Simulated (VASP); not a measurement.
# SrPd3O4 (Pm-3n) in VASP: single point with r2SCAN

Aim: the single point of SrPd3O4 with r2SCAN.

Program: VASP 6.6.1. These are calculated values, not measurements. Logs are shortened: lines on timing, memory, paths and dates and some standing lists are left out, and cuts for length are marked.

## Step 1: The cell of the first run

It takes space group Pm-3n (No. 223, cubic). The conventional cell has a = 5.755 Å, b = 5.755 Å, c = 5.755 Å, α = 90.00°, β = 90.00°, γ = 90.00°. Sr (site symmetry m-3) has 8 O at 2.49 Å and 12 Pd at 3.22 Å within 3.3 Å. Pd (site symmetry -4m2) has 4 O at 2.03 Å within 2.7 Å. O (site symmetry 32) has 3 Pd at 2.03 Å and 2 Sr at 2.49 Å within 2.7 Å.

## Step 2: Single point, r2SCAN

POSCAR

```
SrPd3O4
1.0
    5.7547887000      0.0000000000      0.0000000000
    0.0000000000      5.7547887000      0.0000000000
    0.0000000000      0.0000000000      5.7547887000
Sr Pd O
2 6 8
Direct
    0.0000000000      0.0000000000      0.0000000000
    0.5000000000      0.5000000000      0.5000000000
    0.2500000000      0.0000000000      0.5000000000
    0.5000000000      0.7500000000      0.0000000000
    0.7500000000      0.0000000000      0.5000000000
    0.5000000000      0.2500000000      0.0000000000
    0.0000000000      0.5000000000      0.7500000000
    0.0000000000      0.5000000000      0.2500000000
    0.2500000000      0.2500000000      0.2500000000
    0.2500000000      0.7500000000      0.7500000000
    0.7500000000      0.7500000000      0.2500000000
    0.7500000000      0.2500000000      0.7500000000
    0.7500000000      0.7500000000      0.7500000000
    0.7500000000      0.2500000000      0.2500000000
    0.2500000000      0.2500000000      0.7500000000
    0.2500000000      0.7500000000      0.2500000000
```

INCAR.step1

```
SYSTEM = SrPd3O4
ALGO = Normal ; EDIFF = 1E-4
ENCUT = 520 ; GGA = PE
ISMEAR = -1 ; LASPH = .TRUE.
LCHARG = .FALSE. ; LREAL = Auto
LWAVE = .TRUE. ; NBANDS = 78
NELM = 100 ; PREC = Accurate
SIGMA = 0.085
```

INCAR.step2

```
SYSTEM = SrPd3O4
ALGO = Normal ; EDIFF = 1E-6
ENCUT = 520 ; ISIF = 2
ISMEAR = -1 ; ISTART = 1
LASPH = .TRUE. ; LCHARG = .FALSE.
LMIXTAU = .TRUE. ; LREAL = Auto
LWAVE = .FALSE. ; METAGGA = R2SCAN
NBANDS = 78 ; NELM = 100
PREC = Accurate ; SIGMA = 0.085
```

KPOINTS

```
k-points
0
G
  6 6 6
  0 0 0
```

Potentials or basis: VASP PAW PBE potentials, release 64 (Sr_sv, Pd, O).

Started as:

```sh
cat potpaw_PBE.64/Sr_sv/POTCAR potpaw_PBE.64/Pd/POTCAR potpaw_PBE.64/O/POTCAR > POTCAR
cp INCAR.step1 INCAR
mpirun -np 1 vasp_std > vasp.out
cp INCAR.step2 INCAR
mpirun -np 1 vasp_std > vasp.out
```

OUTCAR:

```text
SYSTEM = SrPd3O4
   EDIFF = 1E-6
   ENCUT = 520
   ISIF = 2
   ISMEAR = -1
   ISTART = 1
   LASPH = .TRUE.
   LREAL = Auto
   METAGGA = R2SCAN
   NELM = 100
   PREC = Accurate

 ion  position               nearest neighbor table
   1  0.000  0.000  0.000-   9 2.49  10 2.49  11 2.49  12 2.49  13 2.49  14 2.49  15 2.49  16 2.49
                             5 3.22   6 3.22   7 3.22   8 3.22   3 3.22   4 3.22   3 3.22   5 3.22
   2  0.500  0.500  0.500-   9 2.49  10 2.49  11 2.49  12 2.49  13 2.49  14 2.49  15 2.49  16 2.49
                             5 3.22   6 3.22   7 3.22   8 3.22   3 3.22   4 3.22   4 3.22   6 3.22
   3  0.250  0.000  0.500-   9 2.03  10 2.03  15 2.03  16 2.03   5 2.88   5 2.88   1 3.22   1 3.22
                             2 3.22   2 3.22
   4  0.500  0.750  0.000-  10 2.03  11 2.03  13 2.03  16 2.03   6 2.88   6 2.88   1 3.22   2 3.22
                             2 3.22   1 3.22
   5  0.750  0.000  0.500-  11 2.03  12 2.03  13 2.03  14 2.03   3 2.88   3 2.88   1 3.22   1 3.22
                             2 3.22   2 3.22
   6  0.500  0.250  0.000-   9 2.03  12 2.03  14 2.03  15 2.03   4 2.88   4 2.88   1 3.22   2 3.22
                             2 3.22   1 3.22
   7  0.000  0.500  0.750-  10 2.03  12 2.03  13 2.03  15 2.03   8 2.88   8 2.88   1 3.22   2 3.22
                             1 3.22   2 3.22
   8  0.000  0.500  0.250-   9 2.03  11 2.03  14 2.03  16 2.03   7 2.88   7 2.88   1 3.22   2 3.22
                             1 3.22   2 3.22
   9  0.250  0.250  0.250-   3 2.03   6 2.03   8 2.03   2 2.49   1 2.49
  10  0.250  0.750  0.750-   3 2.03   4 2.03   7 2.03   2 2.49   1 2.49
  11  0.750  0.750  0.250-   4 2.03   5 2.03   8 2.03   2 2.49   1 2.49
  12  0.750  0.250  0.750-   5 2.03   6 2.03   7 2.03   2 2.49   1 2.49
  13  0.750  0.750  0.750-   4 2.03   5 2.03   7 2.03   2 2.49   1 2.49
  14  0.750  0.250  0.250-   5 2.03   6 2.03   8 2.03   2 2.49   1 2.49
  15  0.250  0.250  0.750-   3 2.03   6 2.03   7 2.03   2 2.49   1 2.49
  16  0.250  0.750  0.250-   3 2.03   4 2.03   8 2.03   2 2.49   1 2.49

  LATTYP: Found a simple cubic cell.
 ALAT       =     5.7547887000

  Lattice vectors:

 A1 = (   5.7547887000,   0.0000000000,   0.0000000000)
 A2 = (   0.0000000000,   5.7547887000,   0.0000000000)
 A3 = (   0.0000000000,   0.0000000000,   5.7547887000)

Analysis of symmetry for initial positions (statically):
=====================================================================
 Subroutine PRICEL returns:
 Original cell was already a primitive cell.

 Routine SETGRP: Setting up the symmetry group for a
 simple cubic supercell.

 Subroutine GETGRP returns: Found 48 space group operations
 (whereof 24 operations were pure point group operations)
 out of a pool of 48 trial point group operations.
[... 148 lines left out ...]
   POTIM  = 0.5000    time-step for ionic-motion
   TEBEG  =    0.0;   TEEND  =   0.0 temperature during run
   PSTRESS=    0.0 pullay stress
   NELECT =     128.0000    total number of electrons
   NUPDOWN=      -1.0000    fix difference up-down
   EMIN   =  10.00;   EMAX   =-10.00  energy-range for DOS
   EFERMI =   0.00;   METHOD = LEGACY
   ISMEAR =    -1;   SIGMA  =   0.09  broadening in eV -4-tet -1-fermi 0-gaus
   EFERMI_NEDOS =   21; number of points for ismear=-14 and -15
   IALGO  =     38    algorithm
   IMIX   =      4    mixing-type and parameters
     AMIX     =   0.40;   BMIX     =  1.00
     AMIX_MAG =   1.60;   BMIX_MAG =  1.00
  volume/ion in A,a.u.               =      11.91        80.38
  Fermi-wavevector in a.u.,A,eV,Ry     =   1.433669  2.709241 27.965492  2.055406
  Thomas-Fermi vector in A             =   2.553161
   LORBIT       =      0    0 simple, 1 ext, 2 COOP (PROOUT), +10 PAW based schemes
   METAGGA = R2SCAN    functional components
   LHFCALC =     F    Hartree Fock is set to
   AEXX    =    0.0000 exact exchange contribution
   IVDW    =     0    specifies the selected vdW correction
   LEPSILON=     F    determine dielectric tensor
   LRPA    =     F    only Hartree local field effects (RPA)
 non-spin polarized calculation
  energy-cutoff  :      520.00
  volume of cell :      190.58
 maximum number of plane-waves:      5152
 NGX is ok and might be reduce to    48
   NGX = 21   NGY = 21   NGZ = 21

 number of electron     127.9999986 magnetization

 Free energy of the ion-electron system (eV)
  ---------------------------------------------------
  ext. energy  EPLUGINS =         0.00000000
  ---------------------------------------------------
  free energy    TOTEN  =      -236.70510075 eV

  energy without entropy =     -236.65461358  energy(sigma->0) =     -236.67985716

 E-fermi :   6.8835     XC(G=0): -12.8556

 val. band max:        6.8833349027   @ k =   0.1667   0.1667   0.1667
 cond. band min:       6.8896024985   @ k =   0.3333   0.0000   0.0000
 fundamental gap:      0.0062675958
 Fermi energy:         6.8835483588

 k-point     1 :       0.0000    0.0000    0.0000
  band No.  band energies     occupation
      1     -27.4791      2.00000
      2     -27.4602      2.00000
      3     -13.7316      2.00000
      4     -13.5273      2.00000
      5     -13.5273      2.00000
      6     -13.5273      2.00000
[... 1569 lines left out ...]
     75      13.3305      0.00000
     76      13.3305      0.00000
 [bands above 76 left out]

------------------------ aborting loop because EDIFF is reached ----------------------------------------

  FORCE on cell =-STRESS in cart. coord.  units (eV):
  Direction    XX          YY          ZZ          XY          YZ          ZX
  --------------------------------------------------------------------------------------
  -------------------------------------------------------------------------------------
  Total       11.8698553     11.8698553     11.8698553     -0.0000000     -0.0000000      0.0000000
  in kB       99.7855968     99.7855968     99.7855968     -0.0000000     -0.0000000      0.0000000
  external PRESSURE =      99.7855968 kB  Pullay stress =       0.0000000 kB

 VOLUME and BASIS-vectors are now :
 -----------------------------------------------------------------------------
  energy-cutoff  :      520.00
  volume of cell :      190.58
      direct lattice vectors                 reciprocal lattice vectors
     5.754788700  0.000000000  0.000000000     0.173768326  0.000000000  0.000000000
     0.000000000  5.754788700  0.000000000     0.000000000  0.173768326  0.000000000
     0.000000000  0.000000000  5.754788700     0.000000000  0.000000000  0.173768326

 POSITION                                       TOTAL-FORCE (eV/Angst)
 -----------------------------------------------------------------------------------
      0.00000      0.00000      0.00000         0.000000      0.000000      0.000000
      2.87739      2.87739      2.87739         0.000000      0.000000      0.000000
      1.43870      0.00000      2.87739        -0.000000      0.000000      0.000000
      2.87739      4.31609      0.00000        -0.000000     -0.000000     -0.000000
      4.31609      0.00000      2.87739         0.000000     -0.000000     -0.000000
      2.87739      1.43870      0.00000         0.000000      0.000000      0.000000
[... 8 lines left out ...]
      1.43870      1.43870      4.31609        -0.000000      0.000000      0.000000
      1.43870      4.31609      1.43870         0.000000     -0.000000      0.000000
 -----------------------------------------------------------------------------------
    total drift:                                0.000000     -0.000000      0.000000

  FREE ENERGIE OF THE ION-ELECTRON SYSTEM (eV)
  ---------------------------------------------------
  free  energy   TOTEN  =      -236.7051007523 eV

  energy  without entropy=     -236.6546135774  energy(sigma->0) =     -236.67985716
```

OSZICAR.step1:

```text
N       E                     dE             d eps       ncg     rms          rms(c)
DAV:   1     0.102471558361E+04    0.10247E+04   -0.68461E+04  3120   0.165E+03
DAV:   2    -0.229533962905E+02   -0.10477E+04   -0.98873E+03  3412   0.395E+02
DAV:   3    -0.106830702359E+03   -0.83877E+02   -0.82216E+02  3714   0.112E+02
DAV:   4    -0.109023198986E+03   -0.21925E+01   -0.21802E+01  4186   0.165E+01
DAV:   5    -0.109096919603E+03   -0.73721E-01   -0.73690E-01  4360   0.243E+00    0.579E+01
DAV:   6    -0.946794472852E+02    0.14417E+02   -0.95204E+01  3518   0.481E+01    0.379E+01
DAV:   7    -0.921540065123E+02    0.25254E+01   -0.15854E+01  3482   0.284E+01    0.230E+01
DAV:   8    -0.922094928108E+02   -0.55486E-01   -0.49211E+00  3534   0.889E+00    0.517E+00
DAV:   9    -0.920317930892E+02    0.17770E+00   -0.54792E-01  3444   0.328E+00    0.169E+00
DAV:  10    -0.920263660155E+02    0.54271E-02   -0.15144E-01  3684   0.146E+00    0.538E-01
DAV:  11    -0.920253989266E+02    0.96709E-03   -0.68343E-03  3702   0.318E-01    0.338E-01
DAV:  12    -0.920253955804E+02    0.33462E-05   -0.63458E-04  3426   0.111E-01
   1 F= -.92025396E+02 E0= -.91997244E+02  d E =-.563026E-01
```

Wall time 18 min (1 thread of Intel Xeon Platinum 8488C (Sapphire Rapids), shared host); peak memory 0.46 GiB.

Results:

```yaml
Free_energy: -236.7051 eV
Pressure: 10.0 GPa
Band_gap_on_the_k_mesh: zero (bands 64 and 65 overlap by 0.08 eV)
```

Caveat: the cell stands under pressure; the PAW data sets were made with another functional, which shifts forces and pressure a little.
